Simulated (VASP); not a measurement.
# TlS (Pm-3m) in VASP: a series of runs, part 2 of 2

VASP 6.6.1.

**3. Single point, PBEsol+D4**

This run uses another cell than the first one, of 18.78 Å³/atom, 1.078 times its volume.

Input file INCAR:

```
SYSTEM = TlS
  PREC = Accurate
  ENCUT = 500
  EDIFF = 1E-6
  ISMEAR = -1
  SIGMA = 0.1
  LREAL = .False.
  LASPH = .True.
  NELM = 120
  ALGO = Normal
  ISIF = 2
  LWAVE = .False.
  LCHARG = .False.
  GGA = PS
  IVDW = 13
  NBANDS = 16
  GGA_COMPAT = .False.
```

Input file KPOINTS:

```
Automatic mesh
0
Gamma
  7 7 7
  0 0 0
```

Input file POSCAR:

```
TlS
1.0
    3.3490086970      0.0000000000      0.0000000000
    0.0000000000      3.3490086970      0.0000000000
    0.0000000000      0.0000000000      3.3490086970
Tl S
1 1
Direct
    0.5000000000      0.5000000000      0.5000000000
    0.0000000000      0.0000000000      0.0000000000
```

Potentials or basis: VASP PAW PBE potentials, release 64 (Tl_d, S).

Launch:

```bash
$ cat potpaw_PBE.64/Tl_d/POTCAR potpaw_PBE.64/S/POTCAR > POTCAR
$ mpirun -np 1 vasp_std > vasp.out
```

OUTCAR:

```text
SYSTEM = TlS
   PREC = Accurate
   ENCUT = 500
   EDIFF = 1E-6
   ISMEAR = -1
   LREAL = .False.
   LASPH = .True.
   NELM = 120
   ISIF = 2
   GGA = PS
   IVDW = 13

 ion  position               nearest neighbor table
   1  0.500  0.500  0.500-   2 2.90   2 2.90   2 2.90   2 2.90   2 2.90   2 2.90   2 2.90   2 2.90

   2  0.000  0.000  0.000-   1 2.90   1 2.90   1 2.90   1 2.90   1 2.90   1 2.90   1 2.90   1 2.90

  LATTYP: Found a simple cubic cell.
 ALAT       =     3.3490086970

  Lattice vectors:

 A1 = (   3.3490086970,   0.0000000000,   0.0000000000)
 A2 = (   0.0000000000,   3.3490086970,   0.0000000000)
[... 559 lines left out ...]
  DFT-D4 for vdW energy calculation

  Edisp (eV):   -0.53544

  FORCE on cell =-STRESS in cart. coord.  units (eV):
  Direction    XX          YY          ZZ          XY          YZ          ZX
  --------------------------------------------------------------------------------------
  -------------------------------------------------------------------------------------
  Total       2.34222     2.34222     2.34222     0.00000    -0.00000    -0.00000
  in kB      99.90541    99.90541    99.90541     0.00000    -0.00000    -0.00000
  external pressure =       99.91 kB  Pullay stress =        0.00 kB

 VOLUME and BASIS-vectors are now :
 -----------------------------------------------------------------------------
  energy-cutoff  :      500.00
  volume of cell :       37.56
      direct lattice vectors                 reciprocal lattice vectors
     3.349008697  0.000000000  0.000000000     0.298595821  0.000000000  0.000000000
     0.000000000  3.349008697  0.000000000     0.000000000  0.298595821  0.000000000
     0.000000000  0.000000000  3.349008697     0.000000000  0.000000000  0.298595821

 POSITION                                       TOTAL-FORCE (eV/Angst)
 -----------------------------------------------------------------------------------
      1.67450      1.67450      1.67450         0.000000      0.000000      0.000000
      0.00000      0.00000      0.00000         0.000000      0.000000      0.000000
 -----------------------------------------------------------------------------------
    total drift:                                0.000000      0.000000     -0.000000

  FREE ENERGIE OF THE ION-ELECTRON SYSTEM (eV)
  ---------------------------------------------------
  free  energy   TOTEN  =        -7.4095008626 eV

  energy  without entropy=       -7.3901377499  energy(sigma->0) =       -7.39981931
```

OSZICAR:

```text
N       E                     dE             d eps       ncg     rms          rms(c)
DAV:   1     0.790703278158E+02    0.79070E+02   -0.92923E+03   648   0.104E+03
DAV:   2    -0.546455727432E+01   -0.84535E+02   -0.82034E+02   848   0.231E+02
DAV:   3    -0.717561214708E+01   -0.17111E+01   -0.17091E+01   744   0.293E+01
DAV:   4    -0.718272373732E+01   -0.71116E-02   -0.71110E-02   840   0.235E+00
DAV:   5    -0.718278694260E+01   -0.63205E-04   -0.63205E-04   800   0.209E-01    0.922E+00
DAV:   6    -0.689132660427E+01    0.29146E+00   -0.44835E-01   728   0.649E+00    0.668E+00
DAV:   7    -0.687740326836E+01    0.13923E-01   -0.10258E-01   792   0.250E+00    0.266E+00
DAV:   8    -0.687428210898E+01    0.31212E-02   -0.15873E-02   664   0.111E+00    0.152E-01
DAV:   9    -0.687405530398E+01    0.22681E-03   -0.11746E-03   760   0.328E-01    0.571E-02
DAV:  10    -0.687406319582E+01   -0.78918E-05   -0.95226E-05   816   0.756E-02    0.233E-02
DAV:  11    -0.687406058081E+01    0.26150E-05   -0.10705E-05   760   0.274E-02    0.665E-03
DAV:  12    -0.687406079323E+01   -0.21242E-06   -0.11165E-06   512   0.818E-03
   1 F= -.74095009E+01 E0= -.73998193E+01  d E =-.193631E-01
```

It took 3.5 s on 1 thread of Intel Xeon 6975P-C (Granite Rapids), shared host; peak memory 0.14 GiB.

Results:

```
Free energy                : -7.4095 eV
Pressure                   : 10.0 GPa
Dispersion energy per atom : -0.268 eV
```

Caveat: the PAW data sets were made with another functional, which shifts forces and pressure a little; spin-orbit coupling is left out, which moves the levels of the heavy elements; pairwise dispersion overbinds metals, which lowers pressure and volume.

**4. Single point, PBEsol+D4**

This run uses another cell than the first one, of 21.10 Å³/atom, 1.211 times its volume.

Input file INCAR:

```
  PREC = Accurate
  ENCUT = 500
  EDIFF = 1E-6
  ISMEAR = -1
  SIGMA = 0.1
  LREAL = F
  LASPH = T
  NELM = 120
  ALGO = Normal
  ISIF = 2
  LWAVE = F
  LCHARG = F
  GGA = PS
  IVDW = 13
  NBANDS = 16
  GGA_COMPAT = F
```

Input file KPOINTS:

```
regular mesh
0
Gamma
  7 7 7
```

Input file POSCAR:

```
TlS
1.0
    3.4815165817      0.0000000000      0.0000000000
    0.0000000000      3.4815165817      0.0000000000
    0.0000000000      0.0000000000      3.4815165817
Tl S
1 1
Direct
    0.5000000000      0.5000000000      0.5000000000
    0.0000000000      0.0000000000      0.0000000000
```

Potentials or basis: VASP PAW PBE potentials, release 64 (Tl_d, S).

Launch:

```bash
$ cat potpaw_PBE.64/Tl_d/POTCAR potpaw_PBE.64/S/POTCAR > POTCAR
$ mpirun -np 1 vasp_std > vasp.out
```

OUTCAR:

```text
PREC = Accurate
   ENCUT = 500
   EDIFF = 1E-6
   ISMEAR = -1
   LREAL = F
   LASPH = T
   NELM = 120
   ISIF = 2
   GGA = PS
   IVDW = 13

 ion  position               nearest neighbor table
   1  0.500  0.500  0.500-   2 3.02   2 3.02   2 3.02   2 3.02   2 3.02   2 3.02   2 3.02   2 3.02

   2  0.000  0.000  0.000-   1 3.02   1 3.02   1 3.02   1 3.02   1 3.02   1 3.02   1 3.02   1 3.02

  LATTYP: Found a simple cubic cell.
 ALAT       =     3.4815165817

  Lattice vectors:

 A1 = (   3.4815165817,   0.0000000000,   0.0000000000)
 A2 = (   0.0000000000,   3.4815165817,   0.0000000000)
 A3 = (   0.0000000000,   0.0000000000,   3.4815165817)

Analysis of symmetry for initial positions (statically):
=====================================================================
 Subroutine PRICEL returns:
 Original cell was already a primitive cell.

 Routine SETGRP: Setting up the symmetry group for a
 simple cubic supercell.

 Subroutine GETGRP returns: Found 48 space group operations
 (whereof 48 operations were pure point group operations)
 out of a pool of 48 trial point group operations.

The static configuration has the point symmetry O_h .

Analysis of symmetry for dynamics (positions and initial velocities):
[... 155 lines left out ...]

 val. band max:        6.4267232185   @ k =   0.2857   0.0000   0.0000
 cond. band min:       6.5856853957   @ k =   0.1429   0.1429   0.0000
 fundamental gap:      0.1589621772
 Fermi energy:         6.4483263403

 k-point     1 :       0.0000    0.0000    0.0000
  band No.  band energies     occupation
      1      -6.9882      2.00000
      2      -4.5029      2.00000
      3      -4.5029      2.00000
      4      -3.9581      2.00000
      5      -3.9581      2.00000
      6      -3.9581      2.00000
[... 357 lines left out ...]
      3      -4.4502      2.00000
      4      -3.9307      2.00000
      5      -3.8035      2.00000
      6      -3.8035      2.00000
[... 8 lines left out ...]
     15      21.2648      0.00000
     16      21.4407      0.00000

------------------------ aborting loop because EDIFF is reached ----------------------------------------

  DFT-D4 for vdW energy calculation

  Edisp (eV):   -0.47902

  FORCE on cell =-STRESS in cart. coord.  units (eV):
  Direction    XX          YY          ZZ          XY          YZ          ZX
  --------------------------------------------------------------------------------------
  -------------------------------------------------------------------------------------
  Total      -0.00445    -0.00445    -0.00445     0.00000     0.00000    -0.00000
  in kB      -0.16899    -0.16899    -0.16899     0.00000     0.00000    -0.00000
  external pressure =       -0.17 kB  Pullay stress =        0.00 kB

 VOLUME and BASIS-vectors are now :
 -----------------------------------------------------------------------------
  energy-cutoff  :      500.00
  volume of cell :       42.20
      direct lattice vectors                 reciprocal lattice vectors
     3.481516582  0.000000000  0.000000000     0.287231147  0.000000000  0.000000000
     0.000000000  3.481516582  0.000000000     0.000000000  0.287231147  0.000000000
     0.000000000  0.000000000  3.481516582     0.000000000  0.000000000  0.287231147

 POSITION                                       TOTAL-FORCE (eV/Angst)
 -----------------------------------------------------------------------------------
      1.74076      1.74076      1.74076         0.000000      0.000000      0.000000
      0.00000      0.00000      0.00000         0.000000      0.000000      0.000000
 -----------------------------------------------------------------------------------
    total drift:                                0.000000      0.000000      0.000000

  FREE ENERGIE OF THE ION-ELECTRON SYSTEM (eV)
  ---------------------------------------------------
  free  energy   TOTEN  =        -7.5399535108 eV

  energy  without entropy=       -7.5093835073  energy(sigma->0) =       -7.52466851
```

OSZICAR:

```text
N       E                     dE             d eps       ncg     rms          rms(c)
DAV:   1     0.772364513463E+02    0.77236E+02   -0.93290E+03   640   0.102E+03
DAV:   2    -0.569102072684E+01   -0.82927E+02   -0.80320E+02   848   0.227E+02
DAV:   3    -0.733730803840E+01   -0.16463E+01   -0.16444E+01   736   0.283E+01
DAV:   4    -0.734461635112E+01   -0.73083E-02   -0.73079E-02   848   0.233E+00
DAV:   5    -0.734469075973E+01   -0.74409E-04   -0.74409E-04   776   0.220E-01    0.665E+00
DAV:   6    -0.707373919862E+01    0.27095E+00   -0.43605E-01   704   0.575E+00    0.494E+00
DAV:   7    -0.706388808711E+01    0.98511E-02   -0.73357E-02   800   0.192E+00    0.234E+00
DAV:   8    -0.706111974147E+01    0.27683E-02   -0.96599E-03   696   0.808E-01    0.772E-02
DAV:   9    -0.706092010892E+01    0.19963E-03   -0.79492E-04   824   0.259E-01    0.529E-02
DAV:  10    -0.706093122628E+01   -0.11117E-04   -0.72753E-05   760   0.579E-02    0.260E-02
DAV:  11    -0.706093159192E+01   -0.36564E-06   -0.81599E-06   808   0.247E-02
   1 F= -.75399535E+01 E0= -.75246685E+01  d E =-.305700E-01
```

stdout:

```text
POSCAR found type information on POSCAR TlS
 POSCAR found :  2 types and       2 ions
 scaLAPACK will be used
 -----------------------------------------------------------------------------
|                                                                             |
|                                                                             |
|     You enforced a specific xc type in the INCAR file but a different       |
|     I HOPE YOU KNOW WHAT YOU ARE DOING!                                     |
|                                                                             |
 -----------------------------------------------------------------------------

 LDA part: xc-table for (Slater+PW92), standard interpolation
 POSCAR, INCAR and KPOINTS ok, starting setup
 FFT: planning ... GRIDC
 FFT: planning ... GRID_SOFT
 FFT: planning ... GRID
 WAVECAR not read
 entering main loop
```

It took 5.2 s on 1 thread of Intel Xeon 6975P-C (Granite Rapids), shared host; peak memory 0.16 GiB.

What came out:

| Property | Result |
| --- | --- |
| Free energy | -7.5400 eV |
| Pressure | 0.0 GPa |
| Dispersion energy per atom | -0.240 eV |

Levels at points of the mesh, in eV from the Fermi level:
| k point | band 7 | band 8 | band 9 | band 10 | band 11 | band 12 | band 13 | band 14 |
| --- | --- | --- | --- | --- | --- | --- | --- | --- |
| (0.00, 0.00, 0.00) | -4.00 | -1.38 | -1.38 | -1.38 | 6.54 | 6.54 | 9.81 | 9.81 |

Caveat: the PAW data sets were made with another functional, which shifts forces and pressure a little; spin-orbit coupling is left out, which moves the levels of the heavy elements; pairwise dispersion overbinds metals, which lowers pressure and volume.

**5. Relaxation of cell and atoms, PBEsol+D4**

This run uses another cell than the first one, of 23.24 Å³/atom, 1.334 times its volume.

Input file INCAR:

```
PREC     = Accurate       # precision mode
ENCUT    = 500            # plane-wave cutoff, eV
EDIFF    = 1E-7           # SCF threshold, eV
ISMEAR   = -1             # smearing method
SIGMA    = 0.1            # smearing width, eV
LREAL    = F              # projectors in reciprocal space
LASPH    = T              # aspherical terms in the spheres
NELM     = 120            # most SCF steps
ALGO     = Normal         # electronic algorithm
ISIF     = 3              # what is computed and relaxed
LWAVE    = F              # write WAVECAR
LCHARG   = F              # write CHGCAR
GGA      = PS             # functional
IVDW     = 13             # dispersion correction
IBRION   = 2              # ionic algorithm
NSW      = 80             # ionic steps
EDIFFG   = -0.005         # ionic threshold
GGA_COMPAT= F            
NELMIN   = 4
```

Input file KPOINTS:

```
Automatic mesh
0
Gamma
  7 7 7
```

Input file POSCAR:

```
TlS
1.0
    3.5956350000      0.0000000000      0.0000000000
    0.0000000000      3.5956350000      0.0000000000
    0.0000000000      0.0000000000      3.5956350000
Tl S
1 1
Direct
    0.5000000000      0.5000000000      0.5000000000
    0.0000000000      0.0000000000      0.0000000000
```

Launch:

```bash
$ cat potpaw_PBE.64/Tl_d/POTCAR potpaw_PBE.64/S/POTCAR > POTCAR
$ mpirun -np 1 vasp_std > vasp.out
```

Wall time 11 s (1 thread of Intel Xeon 6975P-C (Granite Rapids), shared host); peak memory 0.16 GiB.

Results (log left out):

- Free energy: -7.5422 eV
- Relaxed volume: 21.09 Å³/atom
- Relaxed cell: a = 3.481 Å, b = 3.481 Å, c = 3.481 Å, α = 90.00°, β = 90.00°, γ = 90.00°
- Space group after relaxing (to 0.05 Å): Pm-3m (No. 221)
- Energy gained by relaxing: 35.7 meV/atom
- Ionic steps: 3
- Pressure after relaxing: 0.0 GPa
- Dispersion energy per atom: -0.240 eV

The path:
| step | energy change (eV) | largest force (eV/Å) | pressure (GPa) | volume (Å³) |
| --- | --- | --- | --- | --- |
| 1 | 0.0000 | 0.0000 | -4.79 | 46.49 |
| 2 | -0.0712 | 0.0000 | 0.33 | 41.97 |
| 3 | -0.0715 | 0.0000 | 0.01 | 42.18 |

Final structure:
```cif
data_structure
_symmetry_space_group_name_H-M 'P 1'
_symmetry_Int_Tables_number 1
_cell_length_a 3.4810
_cell_length_b 3.4810
_cell_length_c 3.4810
_cell_angle_alpha 90.000
_cell_angle_beta 90.000
_cell_angle_gamma 90.000
_cell_volume 42.18
loop_
_atom_site_label
_atom_site_type_symbol
_atom_site_fract_x
_atom_site_fract_y
_atom_site_fract_z
_atom_site_occupancy
Tl1 Tl 0.50000 0.50000 0.50000 1
S1 S 0.00000 0.00000 0.00000 1
```

Levels at points of the mesh, in eV from the Fermi level:
```tsv
k point	band 8	band 9	band 10	band 11	band 12	band 13
(0.00, 0.00, 0.00)	-1.38	-1.38	-1.38	6.54	6.54	9.81
```

Caveat: the PAW data sets were made with another functional, which shifts forces and pressure a little; spin-orbit coupling is left out, which moves the levels of the heavy elements; pairwise dispersion overbinds metals, which lowers pressure and volume.

**6. Summary**

```tsv
task	cell	gap on the mesh (eV)	pressure (GPa)
single point	a = 3.266 Å, 2 atoms	none	20.0
single point	a = 3.349 Å, 2 atoms	none	10.0
single point	a = 3.482 Å, 2 atoms	none	0.0
relaxation of cell and atoms	relaxed from a = 3.596 Å, 2 atoms	none	0.0
```

Alike in all rows: level PBEsol+D4; potentials or basis VASP PAW PBE potentials, release 64 (Tl_d, S); no spin polarisation; k mesh 7 × 7 × 7; cutoff (eV) 500; smearing fermi-dirac 0.1 eV.

Caveats: the PAW data sets were made with another functional, which shifts forces and pressure a little; spin-orbit coupling is left out, which moves the levels of the heavy elements; pairwise dispersion overbinds metals, which lowers pressure and volume.

Total energies depend on the potentials used, so only differences within one code and one set of settings carry meaning.
